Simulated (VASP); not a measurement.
# Ba3Sr (Fm-3m) in VASP: further runs

Ba3Sr is run at these levels: r2SCAN; tasks: single point.

Program: VASP 6.6.1. These are calculated values, not measurements. Logs are shortened: lines on timing, memory, paths and dates and some standing lists are left out, and cuts for length are marked.

## Step 1: The cell of the first run

The structure is cubic, space group Fm-3m (No. 225). Conventional cell: a = 10.026 Å, b = 10.026 Å, c = 10.026 Å, α = 90.00°, β = 90.00°, γ = 90.00°. Within 5.7 Å of Ba (site symmetry -43m) lie 10 Ba at 4.34 to 5.01 Å and 4 Sr at 4.34 Å. Within 5.7 Å of Ba (site symmetry m-3m) lie 8 Ba at 4.34 Å and 6 Sr at 5.01 Å. Within 5.7 Å of Sr (site symmetry m-3m) lie 14 Ba at 4.34 to 5.01 Å.

## Step 2: Single point, r2SCAN

Contents of POSCAR:

```
Ba3Sr
1.0
    7.0892000000      0.0000000000      0.0000000000
    3.5446000000      6.1394272925      0.0000000000
    3.5446000000      2.0464757642      5.7883075615
Ba Sr
3 1
Direct
    0.2500000000      0.2500000000      0.2500000000
    0.7500000000      0.7500000000      0.7500000000
    0.5000000000      0.5000000000      0.5000000000
    0.0000000000      0.0000000000      0.0000000000
```

Contents of INCAR.step1:

```
PREC     = Accurate       # precision mode
ENCUT    = 520            # plane-wave cutoff, eV
ISMEAR   = 1              # smearing method
SIGMA    = 0.1            # smearing width, eV
LREAL    = F              # projectors in reciprocal space
LASPH    = T              # aspherical terms in the spheres
NELM     = 80             # most SCF steps
NBANDS   = 28             # bands
GGA      = PE             # functional
ALGO     = Normal         # electronic algorithm
EDIFF    = 1E-4           # SCF threshold, eV
LWAVE    = T              # write WAVECAR
LCHARG   = F              # write CHGCAR
```

Contents of INCAR.step2:

```
PREC     = Accurate       # precision mode
ENCUT    = 520            # plane-wave cutoff, eV
EDIFF    = 1E-6           # SCF threshold, eV
ISMEAR   = 1              # smearing method
SIGMA    = 0.1            # smearing width, eV
LREAL    = F              # projectors in reciprocal space
LASPH    = T              # aspherical terms in the spheres
NELM     = 80             # most SCF steps
ALGO     = Normal         # electronic algorithm
ISIF     = 2              # what is computed and relaxed
LWAVE    = F              # write WAVECAR
LCHARG   = F              # write CHGCAR
METAGGA  = R2SCAN         # meta-GGA
LMIXTAU  = T            
NBANDS   = 28             # bands
ISTART   = 1
```

Contents of KPOINTS:

```
Automatic mesh
0
Gamma
  4 4 4
```

Potentials or basis: VASP PAW PBE potentials, release 64 (Ba_sv, Sr_sv).

The run is started by

```sh
> cat potpaw_PBE.64/Ba_sv/POTCAR potpaw_PBE.64/Sr_sv/POTCAR > POTCAR
> cp INCAR.step1 INCAR
> mpirun -np 1 vasp_std > vasp.out
> cp INCAR.step2 INCAR
> mpirun -np 1 vasp_std > vasp.out
```

OUTCAR:

```text
PREC = Accurate
   ENCUT = 520
   EDIFF = 1E-6
   ISMEAR = 1
   LREAL = F
   LASPH = T
   NELM = 80
   ISIF = 2
   METAGGA = R2SCAN
   ISTART = 1

 ion  position               nearest neighbor table
   1  0.250  0.250  0.250-   4 4.34   3 4.34   3 4.34   4 4.34   4 4.34   4 4.34   3 4.34   3 4.34

   2  0.750  0.750  0.750-   3 4.34   4 4.34   4 4.34   3 4.34   4 4.34   3 4.34   3 4.34   4 4.34

   3  0.500  0.500  0.500-   1 4.34   2 4.34   2 4.34   1 4.34   2 4.34   1 4.34   1 4.34   2 4.34

   4  0.000  0.000  0.000-   2 4.34   1 4.34   1 4.34   2 4.34   2 4.34   2 4.34   1 4.34   1 4.34

  LATTYP: Found a face centered cubic cell.
 ALAT       =    10.0256427864

  Lattice vectors:

 A1 = (   7.0892000000,   0.0000000000,   0.0000000000)
 A2 = (   3.5446000000,   6.1394272925,   0.0000000000)
 A3 = (   3.5446000000,   2.0464757642,   5.7883075615)

Analysis of symmetry for initial positions (statically):
=====================================================================
 Subroutine PRICEL returns:
 Original cell was already a primitive cell.

 Routine SETGRP: Setting up the symmetry group for a
 face centered cubic supercell.

 Subroutine GETGRP returns: Found 48 space group operations
 (whereof 48 operations were pure point group operations)
 out of a pool of 48 trial point group operations.

The static configuration has the point symmetry O_h .

Analysis of symmetry for dynamics (positions and initial velocities):
=====================================================================
 Subroutine PRICEL returns:
 Original cell was already a primitive cell.

 Routine SETGRP: Setting up the symmetry group for a
 face centered cubic supercell.

 Subroutine GETGRP returns: Found 48 space group operations
 (whereof 48 operations were pure point group operations)
 out of a pool of 48 trial point group operations.

The dynamic configuration has the point symmetry O_h .

 Subroutine INISYM returns: Found 48 space group operations
 (whereof 48 operations are pure point group operations),
 and found     1 'primitive' translations

----------------------------------------------------------------------------------------

                                     Primitive cell

  volume of cell :     251.9281

  direct lattice vectors                    reciprocal lattice vectors
     7.089200000  0.000000000  0.000000000     0.141059640 -0.081440821 -0.057587357
     3.544600000  6.139427292  0.000000000     0.000000000  0.162881642 -0.057587357
     3.544600000  2.046475764  5.788307561     0.000000000  0.000000000  0.172762071

  length of vectors
     7.089200000  7.089200000  7.089200000     0.172762071  0.172762071  0.172762071

  position of ions in fractional coordinates (direct lattice)
     0.250000000  0.250000000  0.250000000
     0.750000000  0.750000000  0.750000000
     0.500000000  0.500000000  0.500000000
     0.000000000  0.000000000  0.000000000

  ion indices of the primitive-cell ions
   primitive index   ion index
                 1           1
                 2           2
                 3           3
                 4           4

----------------------------------------------------------------------------------------

 KPOINTS: Automatic mesh

Automatic generation of k-mesh.
 Grid dimensions read from file:
 generate k-points for:    4    4    4

 Generating k-lattice:

  Cartesian coordinates                     Fractional coordinates (reciprocal lattice)
     0.035264910 -0.020360205 -0.014396839     0.250000000  0.000000000  0.000000000
     0.000000000  0.040720411 -0.014396839     0.000000000  0.250000000 -0.000000000
     0.000000000  0.000000000  0.043190518     0.000000000  0.000000000  0.250000000

  Length of vectors
     0.043190518  0.043190518  0.043190518

  Shift w.r.t. Gamma in fractional coordinates (k-lattice)
     0.000000000  0.000000000  0.000000000

 Subroutine IBZKPT returns following result:
 ===========================================

 Found      8 irreducible k-points:

 Following reciprocal coordinates:
            Coordinates               Weight
  0.000000  0.000000  0.000000      1.000000
  0.250000  0.000000 -0.000000      8.000000
  0.500000  0.000000 -0.000000      4.000000
  0.250000  0.250000  0.000000      6.000000
  0.500000  0.250000  0.000000     24.000000
 -0.250000  0.250000  0.000000     12.000000
  0.500000  0.500000  0.000000      3.000000
 -0.250000  0.500000  0.250000      6.000000
   k-points           NKPTS =      8   k-points in BZ     NKDIM =      8   number of bands    NBANDS=     28
   number of dos      NEDOS =    301   number of ions     NIONS =      4
   total plane-waves  NPLWV = 157464
   dimension x,y,z NGX =    54 NGY =   54 NGZ =   54
   dimension x,y,z NGXF=   108 NGYF=  108 NGZF=  108
   ions per type =               3   1
   NGX,Y,Z   is equivalent  to a cutoff of  12.66, 12.66, 12.66 a.u.
   NGXF,Y,Z  is equivalent  to a cutoff of  25.33, 25.33, 25.33 a.u.
 SYSTEM =  unknown system
   PREC   = accura    normal or accurate (medium, high low for compatibility)
   ISTART =      1    job   : 0-new  1-cont  2-samecut
   ICHARG =      0    charge: 1-file 2-atom 10-const
   ISPIN  =      1    spin polarized calculation?
   LNONCOLLINEAR =      F non collinear calculations
   LSORBIT =      F    spin-orbit coupling
   LASPH  =      T    aspherical Exc in radial PAW
   ENCUT  =  520.0 eV  38.22 Ry    6.18 a.u.  13.18 13.18 13.18*2*pi/ulx,y,z
   NELM   =     80;   NELMIN=  2; NELMDL=  0     # of ELM steps
   EDIFF  = 0.1E-05   stopping-criterion for ELM
   LREAL  =      F    real-space projection
   EDIFFG = 0.1E-04   stopping-criterion for IOM
   NSW    =      0    number of steps for IOM
   IBRION =     -1    ionic relax: 0-MD 1-quasi-New 2-CG
   NFREE  =      0    steps in history (QN), initial steepest desc. (CG)
   ISIF   =      2    stress and relaxation
   ISYM   =      2    0-nonsym 1-usesym 2-fastsym
   POTIM  = 0.5000    time-step for ionic-motion
   TEBEG  =    0.0;   TEEND  =   0.0 temperature during run
   PSTRESS=    0.0 pullay stress
   NELECT =      40.0000    total number of electrons
   NUPDOWN=      -1.0000    fix difference up-down
   EMIN   =  10.00;   EMAX   =-10.00  energy-range for DOS
   EFERMI =   0.00;   METHOD = LEGACY
   ISMEAR =     1;   SIGMA  =   0.10  broadening in eV -4-tet -1-fermi 0-gaus
   EFERMI_NEDOS =   21; number of points for ismear=-14 and -15
   IALGO  =     38    algorithm
   IMIX   =      4    mixing-type and parameters
     AMIX     =   0.40;   BMIX     =  1.00
     AMIX_MAG =   1.60;   BMIX_MAG =  1.00
  volume/ion in A,a.u.               =      62.98       425.02
  Fermi-wavevector in a.u.,A,eV,Ry     =   0.886481  1.675206 10.692111  0.785848
  Thomas-Fermi vector in A             =   2.007652
   LORBIT       =      0    0 simple, 1 ext, 2 COOP (PROOUT), +10 PAW based schemes
   METAGGA = R2SCAN    functional components
   LHFCALC =     F    Hartree Fock is set to
   AEXX    =    0.0000 exact exchange contribution
   IVDW    =     0    specifies the selected vdW correction
   LEPSILON=     F    determine dielectric tensor
   LRPA    =     F    only Hartree local field effects (RPA)
 non-spin polarized calculation
 Methfessel and Paxton  Order N= 1 SIGMA  =   0.10
  energy-cutoff  :      520.00
  volume of cell :      251.93
 maximum number of plane-waves:      6855
 NGX is ok and might be reduce to    54
   NGX = 27   NGY = 27   NGZ = 27

 number of electron      40.0000001 magnetization

 Free energy of the ion-electron system (eV)
  ---------------------------------------------------
  ext. energy  EPLUGINS =         0.00000000
  ---------------------------------------------------
  free energy    TOTEN  =       -94.39682066 eV

  energy without entropy =      -94.39512194  energy(sigma->0) =      -94.39625442

 E-fermi :   1.5364     XC(G=0):  -7.7150

 val. band max:        1.4832158773   @ k =   0.2500   0.2500   0.0000
 cond. band min:       1.5724598944   @ k =  -0.2500   0.2500   0.0000
 fundamental gap:      0.0892440171
 Fermi energy:         1.5364392923

 k-point     1 :       0.0000    0.0000    0.0000
  band No.  band energies     occupation
      1     -36.5073      2.00000
      2     -28.3826      2.00000
      3     -28.3071      2.00000
      4     -28.3048      2.00000
      5     -17.8596      2.00000
      6     -17.8596      2.00000
[... 20 lines left out ...]
     27       3.8606      0.00000
     28       3.8606      0.00000

 k-point     2 :       0.2500    0.0000   -0.0000
  band No.  band energies     occupation
      1     -36.5073      2.00000
      2     -28.3784      2.00000
      3     -28.3088      2.00000
      4     -28.3074      2.00000
      5     -17.8597      2.00000
      6     -17.8597      2.00000
[... 20 lines left out ...]
     27       3.4797     -0.00000
     28       3.9247      0.00000

 k-point     3 :       0.5000    0.0000   -0.0000
  band No.  band energies     occupation
      1     -36.5073      2.00000
      2     -28.3737      2.00000
      3     -28.3121      2.00000
      4     -28.3089      2.00000
      5     -17.8598      2.00000
      6     -17.8598      2.00000
[... 20 lines left out ...]
     27       2.8356     -0.00000
     28       2.8357     -0.00000

 k-point     4 :       0.2500    0.2500    0.0000
  band No.  band energies     occupation
      1     -36.5073      2.00000
      2     -28.3770      2.00000
      3     -28.3089      2.00000
      4     -28.3088      2.00000
      5     -17.8598      2.00000
      6     -17.8598      2.00000
[... 20 lines left out ...]
     27       3.6715      0.00000
     28       4.0917      0.00000

 k-point     5 :       0.5000    0.2500    0.0000
  band No.  band energies     occupation
      1     -36.5073      2.00000
      2     -28.3722      2.00000
      3     -28.3121      2.00000
      4     -28.3104      2.00000
      5     -17.8600      2.00000
      6     -17.8599      2.00000
[... 20 lines left out ...]
     27       3.1660     -0.00000
     28       3.2859     -0.00000

 k-point     6 :      -0.2500    0.2500    0.0000
  band No.  band energies     occupation
      1     -36.5073      2.00000
      2     -28.3738      2.00000
      3     -28.3105      2.00000
      4     -28.3104      2.00000
      5     -17.8598      2.00000
      6     -17.8597      2.00000
[... 20 lines left out ...]
     27       3.1373     -0.00000
     28       3.6782      0.00000

 k-point     7 :       0.5000    0.5000    0.0000
  band No.  band energies     occupation
      1     -36.5073      2.00000
      2     -28.3705      2.00000
      3     -28.3139      2.00000
      4     -28.3104      2.00000
      5     -17.8601      2.00000
      6     -17.8601      2.00000
[... 20 lines left out ...]
     27       3.6404      0.00000
     28       3.6404      0.00000

 k-point     8 :      -0.2500    0.5000    0.2500
  band No.  band energies     occupation
      1     -36.5072      2.00000
      2     -28.3705      2.00000
      3     -28.3121      2.00000
      4     -28.3121      2.00000
      5     -17.8601      2.00000
      6     -17.8597      2.00000
[... 20 lines left out ...]
     27       2.9844     -0.00000
     28       3.2056     -0.00000

------------------------ aborting loop because EDIFF is reached ----------------------------------------

  FORCE on cell =-STRESS in cart. coord.  units (eV):
  Direction    XX          YY          ZZ          XY          YZ          ZX
  --------------------------------------------------------------------------------------
  -------------------------------------------------------------------------------------
  Total        0.0316471      0.0316471      0.0316471     -0.0000000      0.0000000     -0.0000000
  in kB        0.2012646      0.2012646      0.2012646     -0.0000000      0.0000000     -0.0000000
  external PRESSURE =       0.2012646 kB  Pullay stress =       0.0000000 kB

 VOLUME and BASIS-vectors are now :
 -----------------------------------------------------------------------------
  energy-cutoff  :      520.00
  volume of cell :      251.93
      direct lattice vectors                 reciprocal lattice vectors
     7.089200000  0.000000000  0.000000000     0.141059640 -0.081440821 -0.057587357
     3.544600000  6.139427292  0.000000000     0.000000000  0.162881642 -0.057587357
     3.544600000  2.046475764  5.788307561     0.000000000  0.000000000  0.172762071

 POSITION                                       TOTAL-FORCE (eV/Angst)
 -----------------------------------------------------------------------------------
      3.54460      2.04648      1.44708        -0.000000      0.000000     -0.000000
     10.63380      6.13943      4.34123        -0.000000     -0.000000      0.000000
      7.08920      4.09295      2.89415         0.000000     -0.000000      0.000000
      0.00000      0.00000      0.00000         0.000000     -0.000000      0.000000
 -----------------------------------------------------------------------------------
    total drift:                               -0.000000      0.000000      0.000000

  FREE ENERGIE OF THE ION-ELECTRON SYSTEM (eV)
  ---------------------------------------------------
  free  energy   TOTEN  =       -94.3968206591 eV

  energy  without entropy=      -94.3951219429  energy(sigma->0) =      -94.39625442
```

Wall time 10 min (1 thread of Intel Xeon Platinum 8259CL at 2.50GHz (Skylake/Cascade Lake), shared host); peak memory 0.44 GiB.

Results:

* Free energy: -94.3968 eV
* Pressure: 0.0 GPa
* Band gap on the k mesh: zero (bands 20 and 21 overlap by 0.37 eV)

Levels at points of the mesh, in eV from the Fermi level:
```csv
k point,band 17,band 18,band 19,band 20,band 21,band 22,band 23,band 24
"(0.00, 0.00, 0.00)",-3.04,-0.41,-0.41,0.32,0.32,0.32,0.78,0.78
"(0.50, 0.00, 0.00)",-1.62,-1.47,0.05,0.05,0.50,0.50,0.74,0.83
"(0.50, 0.50, 0.00)",-1.34,-1.16,-0.73,-0.69,0.87,0.87,0.90,1.05
```

Caveat: the PAW data sets were made with another functional, which shifts forces and pressure a little; spin-orbit coupling is left out, which moves the levels of the heavy elements.

## Step 3: Single point, r2SCAN

POSCAR is that of step 2.

Contents of INCAR.step1:

```
SYSTEM = Ba3Sr
  ALGO = Normal
  EDIFF = 1E-4
  ENCUT = 520
  GGA = PE
  ISMEAR = 1
  LASPH = .True.
  LCHARG = .False.
  LREAL = .False.
  LWAVE = .True.
  NBANDS = 28
  NELM = 100
  PREC = Accurate
  SIGMA = 0.1
```

Contents of INCAR.step2:

```
SYSTEM = Ba3Sr
  ALGO = Normal
  EDIFF = 1E-6
  ENCUT = 520
  ISIF = 2
  ISMEAR = 1
  ISTART = 1
  LASPH = .True.
  LCHARG = .True.
  LELF = .True.
  LMIXTAU = .True.
  LREAL = .False.
  LVHAR = .True.
  LWAVE = .False.
  METAGGA = R2SCAN
  NBANDS = 28
  NELM = 100
  PREC = Accurate
  SIGMA = 0.1
```

Contents of KPOINTS:

```
k-points
0
Gamma
  4 4 4
  0 0 0
```

Potentials or basis: VASP PAW PBE potentials, release 64 (Ba_sv, Sr_sv).

The run is started by

```sh
> cat potpaw_PBE.64/Ba_sv/POTCAR potpaw_PBE.64/Sr_sv/POTCAR > POTCAR
> cp INCAR.step1 INCAR
> mpirun -np 1 vasp_std > vasp.out
> cp INCAR.step2 INCAR
> mpirun -np 1 vasp_std > vasp.out
```

Run time: 11 min. Hardware: 1 thread of Intel Xeon Platinum 8259CL at 2.50GHz (Skylake/Cascade Lake), shared host; peak memory 0.44 GiB.

The run converged. Its results:

```yaml
Free_energy: -94.3968 eV
Pressure: 0.0 GPa
Band_gap_on_the_k_mesh: zero (bands 20 and 21 overlap by 0.37 eV)
```

Levels at points of the mesh, in eV from the Fermi level:
```tsv
k point	band 16	band 17	band 18	band 19	band 20	band 21	band 22	band 23	band 24	band 25
(0.00, 0.00, 0.00)	-14.50	-3.04	-0.41	-0.41	0.32	0.32	0.32	0.78	0.78	0.78
(0.50, 0.00, 0.00)	-14.50	-1.62	-1.47	0.05	0.05	0.50	0.50	0.74	0.83	1.00
(0.50, 0.50, 0.00)	-14.50	-1.34	-1.16	-0.73	-0.69	0.87	0.87	0.90	1.05	1.05
```

Caveat: the PAW data sets were made with another functional, which shifts forces and pressure a little; spin-orbit coupling is left out, which moves the levels of the heavy elements.

The gap in the log of VASP goes by the Fermi energy; the results here count the filled bands.